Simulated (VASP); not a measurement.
# Zn23HNO23 (a cell with a defect) in VASP: notebook

The runs below take Zn23HNO23 (a cell with a defect) through relaxation of the atoms, with PBE.

Program: VASP 6.6.1. These are calculated values, not measurements. Logs are shortened: lines on timing, memory, paths and dates and some standing lists are left out, and cuts for length are marked.

### 1 The crystal as given

The cell holds a defect, 48 atoms: a = 8.444 Å, b = 8.444 Å, c = 8.444 Å, α = 84.78°, β = 84.78°, γ = 84.78°.

### 2 Relaxation of the atoms, PBE, collinear spin, ferromagnetic start

The input, INCAR:

```
PREC = Normal ; ENCUT = 450
EDIFF = 1E-6 ; ISMEAR = 0
SIGMA = 0.01 ; LREAL = Auto
LASPH = True ; NELM = 150
ALGO = Normal ; ISIF = 2
LWAVE = False ; LCHARG = False
ISPIN = 2 ; MAGMOM = 0 0 0 0 0 0 0 0 0 0 0 0 0 0 0 0 0 0 0 0 0 0 0 0 0 0 0 0 0 0 0 0 0 0 0 0 0 0 0 0 0 0 0 0 0 0 0 2
LORBIT = 11 ; GGA = PE
IBRION = 2 ; NSW = 70
EDIFFG = -0.025 ; AMIX = 0.2
BMIX = 1E-4 ; AMIX_MAG = 0.8
BMIX_MAG = 1E-4 ; ICORELEVEL = 1
ISYM = 0 ; LUSENCCL = False
```

The input, KPOINTS:

```
regular mesh
0
Monkhorst-Pack
  2 2 2
```

The input, POSCAR:

```
Zn23HNO23
1.0
    3.2865000000     -5.6923860000      5.3003900000
    3.2865020000      5.6923860000      5.3003900000
   -6.5730020000      0.0000000000      5.3003900000
Zn O N H
23 23 1 1
Direct
    0.8294200000      0.6650700000      0.9998000000
    0.1655800000      0.5019300000      0.8366000000
    0.6655600000      0.4954900000      0.3405600000
    0.9967100000      0.3326600000      0.1688800000
    0.3390800000      0.6656500000      0.5029000000
    0.6759300000      0.9967300000      0.8323500000
    0.0022800000      0.8303600000      0.6636600000
    0.3294100000      0.1711900000      0.0050600000
    0.5003800000      0.8344400000      0.1656100000
    0.8280100000      0.1686300000      0.4981400000
    0.1664800000      0.9987000000      0.3284100000
    0.8266900000      0.4944500000      0.6686800000
    0.1646400000      0.8328400000      0.9978600000
    0.5014500000      0.6609100000      0.8306100000
    0.0014400000      0.6643100000      0.3330400000
    0.3350300000      0.5006100000      0.1691700000
    0.6697000000      0.8325700000      0.4983600000
    0.9979500000      0.1676200000      0.8317700000
    0.3292800000      0.9981500000      0.6596100000
    0.6655000000      0.3359500000      0.0000300000
    0.8322600000      0.9987000000      0.1670000000
    0.1684900000      0.3293500000      0.5030700000
    0.5021600000      0.1691400000      0.3368400000
    0.6295200000      0.2898500000      0.4528400000
    0.9596600000      0.6265700000      0.7937900000
    0.7931800000      0.4609700000      0.1297200000
    0.1244300000      0.2942100000      0.9597900000
    0.4610800000      0.6285800000      0.2935400000
    0.7961200000      0.9585500000      0.6250800000
    0.1299700000      0.7934000000      0.4568600000
    0.4605900000      0.1263000000      0.7918800000
    0.6247400000      0.7959800000      0.9582100000
    0.9606600000      0.1241600000      0.2912300000
    0.2937500000      0.9602200000      0.1209100000
    0.6313200000      0.4639600000      0.8023900000
    0.9593100000      0.7916700000      0.1258600000
    0.2927400000      0.6264200000      0.9617600000
    0.7955800000      0.6260600000      0.4607800000
    0.1273400000      0.4566600000      0.2928800000
    0.4624400000      0.7970700000      0.6266900000
    0.7928500000      0.1268100000      0.9608500000
    0.1268900000      0.9609100000      0.7915400000
    0.4586100000      0.2929900000      0.1268700000
    0.6256100000      0.9588100000      0.2926600000
    0.9582300000      0.2896100000      0.6244200000
    0.2915300000      0.1242700000      0.4555200000
    0.2684900000      0.4737000000      0.6216100000
    0.4875400000      0.2265200000      0.7299800000
```

Potentials or basis: VASP PAW PBE potentials, release 64 (Zn, O, N, H).

Launch:

```sh
cat potpaw_PBE.64/Zn/POTCAR potpaw_PBE.64/O/POTCAR potpaw_PBE.64/N/POTCAR potpaw_PBE.64/H/POTCAR > POTCAR
mpirun -np 1 vasp_std > vasp.out
```

OUTCAR:

```text
PREC = Normal
   ENCUT = 450
   EDIFF = 1E-6
   ISMEAR = 0
   LREAL = Auto
   LASPH = True
   NELM = 150
   ISIF = 2
   ISPIN = 2
   LORBIT = 11
   GGA = PE
   IBRION = 2
   NSW = 70
   EDIFFG = -0.025
   AMIX = 0.2
   AMIX_MAG = 0.8
   ISYM = 0

 ion  position               nearest neighbor table
   1  0.829  0.665  1.000-  26 1.99  32 2.01  25 2.01  36 2.03
   2  0.166  0.502  0.837-  47 1.96  25 1.99  37 2.00  27 2.00
   3  0.666  0.495  0.341-  24 1.94  38 2.02  28 2.02  26 2.03
   4  0.997  0.333  0.169-  26 1.98  33 1.99  39 2.01  27 2.02
   5  0.339  0.666  0.503-  47 1.94  28 2.00  40 2.01  30 2.03
   6  0.676  0.997  0.832-  32 1.98  29 1.98  41 1.99  31 2.07
[... 26 lines left out ...]
  33  0.961  0.124  0.291-  11 1.99   4 1.99  21 2.00  10 2.03
  34  0.294  0.960  0.121-   8 1.99   9 2.01  11 2.01  13 2.01
  35  0.631  0.464  0.802-  14 1.93  20 1.93  12 1.94
  36  0.959  0.792  0.126-  13 2.00  21 2.01  15 2.01   1 2.03
  37  0.293  0.626  0.962-   2 2.00  13 2.00  16 2.01  14 2.02
  38  0.796  0.626  0.461-  17 1.99  15 2.00  12 2.02   3 2.02
  39  0.127  0.457  0.293-  16 2.00  15 2.01   4 2.01  22 2.03
  40  0.462  0.797  0.627-  19 1.98  17 2.00   5 2.01  14 2.02
  41  0.793  0.127  0.961-   6 1.99  18 2.00  21 2.00  20 2.02
  42  0.127  0.961  0.792-  19 1.99  13 2.00  18 2.01   7 2.03
  43  0.459  0.293  0.127-   8 1.98  16 2.00  20 2.01  23 2.02
  44  0.626  0.959  0.293-   9 2.00  21 2.00  17 2.00  23 2.02
  45  0.958  0.290  0.624-  18 1.99  10 2.00  22 2.01  12 2.01
  46  0.292  0.124  0.456-  19 1.98  22 1.99  11 2.00  23 2.01
  47  0.268  0.474  0.622-   5 1.94  22 1.94   2 1.96
  48  0.488  0.227  0.730-  31 0.99

IMPORTANT INFORMATION: All symmetrisations will be switched off!
NOSYMM: (Re-)initialisation of all symmetry stuff for point group C_1.

----------------------------------------------------------------------------------------

                                     Primitive cell

  volume of cell :     594.9592

  direct lattice vectors                    reciprocal lattice vectors
     3.286500000 -5.692386000  5.300390000     0.050712495 -0.087836638  0.062888454
     3.286502000  5.692386000  5.300390000     0.050712495  0.087836621  0.062888454
    -6.573002000  0.000000000  5.300390000    -0.101424991  0.000000018  0.062888454

  length of vectors
     8.443842418  8.443843196  8.443843286     0.119339808  0.119339795  0.119339794

  position of ions in fractional coordinates (direct lattice)
     0.829420000  0.665070000  0.999800000
     0.165580000  0.501930000  0.836600000
     0.665560000  0.495490000  0.340560000
     0.996710000  0.332660000  0.168880000
     0.339080000  0.665650000  0.502900000
     0.675930000  0.996730000  0.832350000
[... 40 lines left out ...]
     0.268490000  0.473700000  0.621610000
     0.487540000  0.226520000  0.729980000

  ion indices of the primitive-cell ions
   primitive index   ion index
                 1           1
                 2           2
                 3           3
                 4           4
                 5           5
                 6           6
[... 40 lines left out ...]
                47          47
                48          48

----------------------------------------------------------------------------------------

 KPOINTS: regular mesh

Automatic generation of k-mesh.
 Grid dimensions read from file:
 generate k-points for:    2    2    2

 Generating k-lattice:

  Cartesian coordinates                     Fractional coordinates (reciprocal lattice)
     0.025356248 -0.043918319  0.031444227     0.500000000  0.000000000  0.000000000
     0.025356248  0.043918310  0.031444227     0.000000000  0.500000000  0.000000000
    -0.050712495  0.000000009  0.031444227    -0.000000000 -0.000000000  0.500000000

  Length of vectors
     0.059669904  0.059669898  0.059669897

  Shift w.r.t. Gamma in fractional coordinates (k-lattice)
     0.500000000  0.500000000  0.500000000

 Subroutine IBZKPT returns following result:
 ===========================================

[... 41 lines left out ...]
  external PRESSURE =      -8.0939551 kB  Pullay stress =       0.0000000 kB
[... 231 lines left out ...]
  FREE ENERGIE OF THE ION-ELECTRON SYSTEM (eV)
  ---------------------------------------------------
  free  energy   TOTEN  =      -212.8314655694 eV

  energy  without entropy=     -212.8314655693  energy(sigma->0) =     -212.83146557

[... ionic steps 4 to 10 ...]

--------------------------------------- Ionic step       11  -------------------------------------------

 number of electron     420.0000011 magnetization      -0.0000000

------------------------ aborting loop because EDIFF is reached ----------------------------------------
[... 161 lines left out ...]
--------------------------------------- Ionic step       13  -------------------------------------------

 number of electron     420.0000042 magnetization       0.0000000

 Free energy of the ion-electron system (eV)
  ---------------------------------------------------
  ext. energy  EPLUGINS =         0.00000000
  ---------------------------------------------------
  free energy    TOTEN  =      -212.84267717 eV

  energy without entropy =     -212.84267717  energy(sigma->0) =     -212.84267717

 the core state eigenenergies are
   1-  1s  -9517.7276  2s  -1151.2336  2p   -996.8791  3s   -122.7512  3p    -76.9431

   2-  1s  -9518.1670  2s  -1151.7094  2p   -997.3548  3s   -123.0431  3p    -77.2216

   3-  1s  -9517.5133  2s  -1151.0287  2p   -996.6733  3s   -122.5437  3p    -76.7353
[... 63 lines left out ...]
  46-  1s   -504.3435
  47-  1s   -375.1811
  48-

 E-fermi :   0.7338     XC(G=0): -10.5607

 val. band max:        0.6858944813   @ k =   0.2500   0.2500   0.2500
 cond. band min:       0.7791708744   @ k =   0.2500  -0.2500   0.2500
 fundamental gap:      0.0932763932
 Fermi energy:         0.7337565210

 spin component 1

 k-point     1 :       0.2500    0.2500    0.2500
  band No.  band energies     occupation
      1     -18.5015      1.00000
      2     -16.9606      1.00000
      3     -16.7350      1.00000
      4     -16.7102      1.00000
      5     -16.6830      1.00000
      6     -16.5818      1.00000
[... 889 lines left out ...]
    221       6.4739      0.00000
    222       6.5582      0.00000
 Fermi energy:         0.7337565210

 spin component 2

 k-point     1 :       0.2500    0.2500    0.2500
  band No.  band energies     occupation
      1     -18.5015      1.00000
      2     -16.9607      1.00000
      3     -16.7351      1.00000
      4     -16.7103      1.00000
      5     -16.6830      1.00000
      6     -16.5819      1.00000
[... 889 lines left out ...]
    221       6.4738      0.00000
    222       6.5581      0.00000
 [bands above 222 left out]

------------------------ aborting loop because EDIFF is reached ----------------------------------------

  FORCE on cell =-STRESS in cart. coord.  units (eV):
  Direction    XX          YY          ZZ          XY          YZ          ZX
  --------------------------------------------------------------------------------------
  -------------------------------------------------------------------------------------
  Total       -3.4833731     -4.5507212     -2.5515960      0.5346040      0.6846792     -0.3693939
  in kB       -9.3804439    -12.2547266     -6.8712431      1.4396456      1.8437861     -0.9947480
  external PRESSURE =      -9.5021379 kB  Pullay stress =       0.0000000 kB
[... 63 lines left out ...]
  FREE ENERGIE OF THE ION-ELECTRON SYSTEM (eV)
  ---------------------------------------------------
  free  energy   TOTEN  =      -212.8426771744 eV

  energy  without entropy=     -212.8426771744  energy(sigma->0) =     -212.84267717

 reached required accuracy - stopping structural energy minimisation

 total charge

# of ion       s       p       d       tot
------------------------------------------
    1        0.446   0.445   9.881  10.773
    2        0.491   0.509   9.850  10.850
    3        0.451   0.460   9.884  10.796
    4        0.451   0.461   9.887  10.798
    5        0.490   0.506   9.851  10.846
    6        0.447   0.451   9.888  10.787
[... 40 lines left out ...]
   47        1.281   2.280   0.000   3.561
   48        0.589   0.115   0.000   0.704
--------------------------------------------------
tot         48.239  92.081 227.271 367.592

 magnetization (x)

# of ion       s       p       d       tot
------------------------------------------
    1        0.000  -0.000  -0.000  -0.000
    2       -0.000  -0.000  -0.000  -0.000
    3        0.000   0.000  -0.000  -0.000
    4        0.000   0.000  -0.000   0.000
    5       -0.000  -0.000   0.000   0.000
    6        0.000   0.000  -0.000  -0.000
[... 40 lines left out ...]
   47        0.000   0.001   0.000   0.001
   48        0.000   0.000   0.000   0.000
--------------------------------------------------
tot          0.000  -0.000  -0.000  -0.001
```

Wall time 2.4 h (1 × NVIDIA H100 80GB with 1 thread of AMD EPYC 7R13 (Zen 3), shared host); peak memory 1.8 GiB.

Results:

```
Free energy                                           : -212.8427 eV
Energy gained by relaxing                             : 0.9 meV/atom
Ionic steps                                           : 13
Largest force after relaxing                          : 0.024 eV/Å
Net moment                                            : 0.00 μB per cell
Valence electrons inside the program's atomic spheres : Zn 10.77, 10.85, 10.80, 10.79, 10.78, 10.81; O 4.98, 4.99, 5.00, 5.10; N 3.56; H 0.70
```

Forces on the atoms (eV/Å):
```
Zn   0.004 -0.001 -0.006
Zn  -0.009 -0.003  0.012
Zn   0.006  0.000 -0.002
Zn  -0.003  0.000  0.010
Zn  -0.014 -0.008 -0.002
Zn   0.005  0.004  0.003
Zn   0.004 -0.003 -0.003
Zn  -0.002  0.004  0.001
Zn   0.005  0.001 -0.013
Zn   0.001  0.005  0.000
Zn  -0.007 -0.005  0.001
Zn  -0.005 -0.008  0.004
Zn   0.004  0.002 -0.006
Zn  -0.004  0.001  0.003
Zn  -0.006  0.000 -0.012
Zn  -0.001  0.000 -0.011
Zn   0.003  0.000  0.001
Zn  -0.003  0.002  0.007
Zn  -0.006  0.005  0.004
Zn   0.000 -0.001  0.004
Zn   0.013 -0.002 -0.001
Zn  -0.003 -0.016 -0.003
Zn   0.007 -0.001  0.004
O   -0.002 -0.009  0.008
O    0.003 -0.006  0.006
O   -0.004  0.004  0.003
O    0.004 -0.003  0.009
O   -0.002  0.007  0.012
O   -0.002  0.007 -0.007
O    0.002 -0.003  0.004
O   -0.019 -0.014 -0.007
O    0.005  0.006  0.003
O   -0.005  0.001 -0.008
O   -0.003 -0.007 -0.002
O    0.010 -0.010  0.004
O   -0.003  0.010 -0.005
O    0.010  0.007 -0.003
O    0.003  0.016 -0.005
O   -0.011  0.001  0.009
O    0.004  0.002  0.004
O   -0.006  0.001 -0.009
O   -0.002  0.003 -0.006
O    0.001 -0.005  0.004
O   -0.001 -0.006 -0.002
O    0.001 -0.002  0.002
O   -0.005  0.003 -0.008
N    0.019  0.009  0.004
H    0.014  0.013 -0.005
```

The path:
| step | energy change (eV) | largest force (eV/Å) | pressure (GPa) |
| --- | --- | --- | --- |
| 1 | 0.0000 | 0.5356 | -0.81 |
| 2 | -0.0302 | 0.1760 | -0.85 |
| 3 | -0.0327 | 0.1167 | -0.86 |
| 4 | -0.0363 | 0.1037 | -0.87 |
| 5 | -0.0376 | 0.1650 | -0.88 |
| 6 | -0.0390 | 0.1903 | -0.88 |
| 7 | -0.0390 | 0.1608 | -0.88 |
| 8 | -0.0406 | 0.1042 | -0.88 |
| 9 | -0.0421 | 0.0732 | -0.92 |
| 10 | -0.0428 | 0.0458 | -0.93 |
| 11 | -0.0433 | 0.0343 | -0.95 |
| 12 | -0.0436 | 0.0277 | -0.95 |
| 13 | -0.0439 | 0.0244 | -0.95 |

Final structure:
```yaml
crystal:
  lattice:
    - [3.28650, -5.69239, 5.30039]
    - [3.28650, 5.69239, 5.30039]
    - [-6.57300, 0.00000, 5.30039]
  atoms:
    - { symbol: Zn, position: [0.83039, 0.66408, 0.99962] }
    - { symbol: Zn, position: [0.17050, 0.49990, 0.83327] }
    - { symbol: Zn, position: [0.66411, 0.49620, 0.34038] }
    - { symbol: Zn, position: [0.99675, 0.33257, 0.16890] }
    - { symbol: Zn, position: [0.33590, 0.66186, 0.50214] }
    - { symbol: Zn, position: [0.67527, 0.99669, 0.83228] }
    - { symbol: Zn, position: [0.00111, 0.83077, 0.66443] }
    - { symbol: Zn, position: [0.32896, 0.17238, 0.00484] }
    - { symbol: Zn, position: [0.50006, 0.83463, 0.16487] }
    - { symbol: Zn, position: [0.82926, 0.16939, 0.49871] }
    - { symbol: Zn, position: [0.16544, 0.99890, 0.32789] }
    - { symbol: Zn, position: [0.82661, 0.49492, 0.66812] }
    - { symbol: Zn, position: [0.16497, 0.83288, 0.99851] }
    - { symbol: Zn, position: [0.49924, 0.66130, 0.83108] }
    - { symbol: Zn, position: [0.00119, 0.66342, 0.33228] }
    - { symbol: Zn, position: [0.33431, 0.50096, 0.17014] }
    - { symbol: Zn, position: [0.66820, 0.83181, 0.49845] }
    - { symbol: Zn, position: [0.99914, 0.16849, 0.83189] }
    - { symbol: Zn, position: [0.32914, 0.99738, 0.65909] }
    - { symbol: Zn, position: [0.66473, 0.33568, 0.00011] }
    - { symbol: Zn, position: [0.83152, 0.99880, 0.16660] }
    - { symbol: Zn, position: [0.17449, 0.33145, 0.50407] }
    - { symbol: Zn, position: [0.50233, 0.16876, 0.33708] }
    - { symbol: O, position: [0.62941, 0.29015, 0.45362] }
    - { symbol: O, position: [0.96141, 0.62499, 0.79305] }
    - { symbol: O, position: [0.79233, 0.46061, 0.12990] }
    - { symbol: O, position: [0.12323, 0.29384, 0.96172] }
    - { symbol: O, position: [0.46187, 0.62983, 0.29262] }
    - { symbol: O, position: [0.79594, 0.95876, 0.62456] }
    - { symbol: O, position: [0.12909, 0.79304, 0.45702] }
    - { symbol: O, position: [0.46043, 0.12695, 0.79129] }
    - { symbol: O, position: [0.62570, 0.79548, 0.95768] }
    - { symbol: O, position: [0.95905, 0.12386, 0.29217] }
    - { symbol: O, position: [0.29351, 0.96148, 0.12121] }
    - { symbol: O, position: [0.63128, 0.46455, 0.80222] }
    - { symbol: O, position: [0.95874, 0.79189, 0.12589] }
    - { symbol: O, position: [0.29234, 0.62708, 0.96403] }
    - { symbol: O, position: [0.79548, 0.62585, 0.46079] }
    - { symbol: O, position: [0.12649, 0.45637, 0.29319] }
    - { symbol: O, position: [0.46125, 0.79627, 0.62587] }
    - { symbol: O, position: [0.79289, 0.12717, 0.95984] }
    - { symbol: O, position: [0.12673, 0.96074, 0.79144] }
    - { symbol: O, position: [0.45880, 0.29305, 0.12757] }
    - { symbol: O, position: [0.62507, 0.95931, 0.29290] }
    - { symbol: O, position: [0.96049, 0.29154, 0.62366] }
    - { symbol: O, position: [0.29047, 0.12485, 0.45475] }
    - { symbol: N, position: [0.27311, 0.47125, 0.62407] }
    - { symbol: H, position: [0.48687, 0.22756, 0.72983] }
```

Core levels (eV, on the scale of the bands):
| atom | levels |
| --- | --- |
| 1 Zn | 1s -9517.7, 2s -1151.2, 2p -996.9, 3s -122.8, 3p -76.9 |
| 2 Zn | 1s -9518.2, 2s -1151.7, 2p -997.4, 3s -123.0, 3p -77.2 |
| 3 Zn | 1s -9517.5, 2s -1151.0, 2p -996.7, 3s -122.5, 3p -76.7 |
| 4 Zn | 1s -9517.6, 2s -1151.2, 2p -996.8, 3s -122.7, 3p -76.9 |
| 5 Zn | 1s -9518.1, 2s -1151.6, 2p -997.3, 3s -123.0, 3p -77.2 |
| 6 Zn | 1s -9517.8, 2s -1151.3, 2p -997.0, 3s -122.9, 3p -77.1 |

Caveat: the cutoff is under 1.25 times the usual one of these potentials, so pressure, stress and relaxed cells hold a basis-set (Pulay) error.

(Continued in part 2 of 2.)
